In VASP, three density functionals place the upper d level of copper at Γ about half an electronvolt too close to the Fermi level. Other d levels, at Γ, L and X, are also too shallow, so the miss doesn't come from a wrong assignment at Γ alone.

## The measurement

The value comes from "Angle resolved Photoemission from Cu single crystals; Known Facts and a few Surprises about the Photoemission Process" (2015, arXiv:1510.01460). It records electrons that leave copper crystals perpendicular to their (111) or (100) face.

| quantity, as the paper describes it | measured | unit | conditions | method | source |
| --- | --- | --- | --- | --- | --- |
| band energy: Top d-band at Gamma, binding energy below Fermi level | ≈2.8 | eV | – | ARPES, normal emission | this paper |

Γ was located by following the bands to their turning points. The peak has the same position in spectra from both faces, at photon energies of 28, 43 and 114 eV. This supports the assignment, although the 114 eV spectrum lies about 20 eV below the photon energy at which a free-electron final state would put Γ. The paper also finds a 2.8 eV feature near X, where calculated bands predict none, and calls the assignment at this energy not unique in its Cu(100) intensity profiles. The usual value for this level, as recalled, is also about 2.8 eV.

## The plan

Photoemission measures the energy needed to remove an electron. A Kohn–Sham level only approximates it, and for compact 3d states LDA and PBE are expected to give too small a depth, because each electron partly repels itself. r2SCAN should reduce this error somewhat. A GW calculation, which computes the removal energy itself, suits the quantity better but generally costs far more.

All three runs use a cell relaxed with PBEsol, a functional made for lattice constants of solids. The level sought is two-fold at Γ and isn't split by spin-orbit coupling, so leaving that coupling out should matter little.

## The runs

In the r2SCAN input, `METAGGA` selects the functional, the 18×18×18 mesh fixes the Fermi level, and `KPOINTS_OPT` lists the points for the bands, beginning with Γ.

Input file:

```
=== INCAR ===
SYSTEM = Cu
PREC     = Accurate       ! precision mode
ENCUT    = 520            ! plane-wave cutoff, eV
EDIFF    = 1E-6           ! SCF threshold, eV
ISMEAR   = 1              ! smearing method
SIGMA    = 0.1            ! smearing width, eV
LREAL    = .FALSE.        ! projectors in reciprocal space
LASPH    = .TRUE.         ! aspherical terms in the spheres
NELM     = 80             ! most SCF steps
ALGO     = Normal         ! electronic algorithm
ISIF     = 2              ! what is computed and relaxed
LWAVE    = .FALSE.        ! write WAVECAR
LCHARG   = .FALSE.        ! write CHGCAR
LMAXMIX  = 4              ! l up to which the mixer works
METAGGA  = R2SCAN         ! meta-GGA
LMIXTAU  = .TRUE.
=== KPOINTS ===
Automatic mesh
0
G
  18 18 18
  0 0 0
=== KPOINTS_OPT ===
explicit points
202
Reciprocal
 0.0000000000  0.0000000000  0.0000000000 1
 0.0555555556  0.0000000000  0.0555555556 1
 0.1111111111  0.0000000000  0.1111111111 1
 0.1666666667  0.0000000000  0.1666666667 1
 0.2222222222  0.0000000000  0.2222222222 1
 0.2777777778  0.0000000000  0.2777777778 1
[...]
=== POSCAR ===
Cu
1.0
    0.0000000000      1.7848606275      1.7848606275
    1.7848606275      0.0000000000      1.7848606275
    1.7848606275      1.7848606275      0.0000000000
  Cu
     1
Direct
     0.0000000000000000    0.0000000000000000    0.0000000000000000
=== PAW datasets ===
Cu (PBE set)
```

Launched with:

```
mpirun -np 1 vasp_std > vasp.out
```

Output ([...] marks what is left out):

```
--- OSZICAR ---
N       E                     dE             d eps       ncg     rms          rms(c)
[...]
DAV:  14    -0.108260220006E+02   -0.37914E-05   -0.18309E-06  3652   0.190E-02    0.179E-03
DAV:  15    -0.108260214711E+02    0.52951E-06   -0.92731E-07  2003   0.235E-02
   1 F= -.10826021E+02 E0= -.10825989E+02  d E =-.979592E-04
--- OUTCAR ---
The static configuration has the point symmetry O_h .
 Subroutine INISYM returns: Found 48 space group operations
 Found    195 irreducible k-points:
   k-points           NKPTS =    195   k-points in BZ     NKDIM =    195   number of bands    NBANDS=      9
[...]
 Fermi energy:         7.8320331874
[...]
[levels in eV at the symmetry points, from vasprun.xml: bands up to no. 6 | those above; the bands overlap]
  Γ     4.6201   4.6201   5.4866   5.4866  |  31.5683  34.9036  34.9037
  K     4.8831   5.6266   6.0604  12.4852  |  14.0050  16.4097  24.1623
  L     4.5704   6.1089   6.1089   6.7116  |  12.0463  30.0549  31.6285
  U     4.8831   5.6266   6.0604  12.4852  |  14.0050  16.4097  24.1623
  W     4.0509   5.4417   6.2722  14.4953  |  14.4954  16.6418  17.6135
  X     6.0754   6.2714   6.2714   9.4334  |  15.5788  21.9439  21.9440
```

Time: 96 s of wall time (95 s of CPU time) on 1 MPI rank of AMD EPYC 9R45 (Zen 5), shared host; peak memory 0.12 GiB.

The depth is the Fermi energy, 7.8320 eV, minus the upper pair in the Γ line, 5.4866 eV. The last self-consistency step changed the energy by less than the threshold `EDIFF`.

The LDA run changes only the functional, with a mixing switch that belongs to r2SCAN, and the matching dataset.

The input, as changes against the previous one (- removed, + added):

```diff
-INCAR: LMIXTAU = T
-INCAR: METAGGA = R2SCAN
-PAW: Cu (PBE set)
+PAW: Cu (LDA set)
```

Launched with:

```
mpirun -np 1 vasp_std > vasp.out
```

Printed output ([...] marks what is left out):

```
--- OSZICAR ---
N       E                     dE             d eps       ncg     rms          rms(c)
[...]
DAV:  11    -0.469879757189E+01   -0.17733E-05   -0.16880E-06  2448   0.188E-02    0.966E-04
DAV:  12    -0.469879756907E+01    0.28124E-08   -0.11133E-07  1951   0.801E-03
   1 F= -.46987976E+01 E0= -.46987864E+01  d E =-.334028E-04
--- OUTCAR ---
The static configuration has the point symmetry O_h .
 Subroutine INISYM returns: Found 48 space group operations
 Found    195 irreducible k-points:
   k-points           NKPTS =    195   k-points in BZ     NKDIM =    195   number of bands    NBANDS=      9
[...]
 Fermi energy:         7.7863692748
[...]
[levels in eV at the symmetry points, from vasprun.xml: bands up to no. 6 | those above; the bands overlap]
  Γ     4.6369   4.6369   5.5255   5.5255  |  30.8044  33.5691  33.5691
  K     4.9166   5.6675   6.0670  12.2356  |  13.6945  15.9190  23.2679
  L     4.6071   6.1284   6.1284   6.7316  |  11.7414  29.3027  30.3277
  U     4.9166   5.6675   6.0670  12.2356  |  13.6945  15.9190  23.2679
  W     4.1021   5.4802   6.2781  14.1570  |  14.1570  16.3658  16.8810
  X     6.1148   6.2773   6.2773   9.2812  |  15.2029  21.1189  21.1189
```

Time: 17 s of wall time (16 s of CPU time) on 1 MPI rank of AMD EPYC 9R45 (Zen 5), shared host; peak memory 0.11 GiB.

With the same mesh and cutoff, r2SCAN took about six times the CPU time of either simpler functional.

## Comparison and causes

The depths below the Fermi level compare as follows.

| quantity | level | computed | measured | computed − measured | CPU time in min (processor) |
| --- | --- | --- | --- | --- | --- |
| Top d level at Γ (Γ12) (eV) | LDA at the PBEsol cell | 2.26 | ≈2.8 | −0.54 | 0.27 (EPYC 9R45) |
|  | PBE at the PBEsol cell | 2.24 |  | −0.56 | 0.26 (EPYC 9R45) |
|  | r2SCAN at the PBEsol cell | 2.35 |  | −0.45 | 1.6 (EPYC 9R45) |

Since all three miss by similar amounts, the measurement has to be examined first. An error in its energy zero would shift every level. The paper puts the Cu(111) surface state at 0.45 eV in one place and 0.35 eV in another; the usual value is roughly 0.4 eV, as recalled. That leaves room for an error of about 0.1 eV, not 0.5 eV.

The Γ spectra also have a shoulder near 2.3 eV, almost where the calculations put the level. The paper attributes it to other states, and the remaining d levels argue against taking it for the missing Γ level. They can be read from the two printed outputs. Spin-orbit coupling, which the runs leave out, splits these levels in the measurement, but each calculated level is shallower than every measured component:

- Upper pair at L: 1.72 eV with r2SCAN and 1.66 eV with LDA, against measured components at 2.1 and 2.3 eV.
- Lower pair at L: 3.26 eV with r2SCAN and roughly 3.2 eV with LDA, against 3.6 and 3.8 eV.
- X5: 1.56 and 1.51 eV, against 2.05 eV.
- Second d level at Γ: 3.21 eV with r2SCAN and roughly 3.1 eV with LDA, against 3.4 and 3.7 eV. Here the miss is somewhat smaller.

The paper describes copper as almost free of correlation effects and recalls nearly perfect agreement between earlier photoemission and calculated bands. In these runs some spacings bear that out: the two pairs at L lie 1.54 eV apart with r2SCAN, against about 1.5 eV measured. The depths don't, and neither does the full width of the d band. The paper places the lowest level at X at 5.1 to 5.2 eV, 3.05 to 3.15 eV below X5. With r2SCAN even the second-lowest level there, 4.74 eV deep and not among the printed ones, lies 3.18 eV below X5, so the calculated band is too wide and the miss is not a rigid shift.

The PBEsol lattice constant, 3.57 Å, is about 1 % below the 3.615 Å of the database cell. This should move the level by roughly 0.1 eV at most, and thermal vibrations by less. Theory therefore points to the functionals' treatment of the 3d electrons as the main cause. An r2SCAN run and a GW run, both at 3.615 Å, would test this and separate the effect of the cell from that of the method.

## What the measurement can decide

The paper gives no error for its value of about 2.8 eV, but the misses are large enough to show that all three calculated levels are too shallow. r2SCAN comes closest, by about 0.1 eV. An error in the energy zero or in the shared cell would shift all three comparisons nearly alike, so it wouldn't change that. LDA and PBE lie too close together to be ranked. This single level can't show exactly how much of the miss belongs to the functional and how much to the geometry.

7 further measured values of the paper are not compared: no like quantity was computed, the conditions lie outside the computed range, the units could not be converted, or the value follows from others.
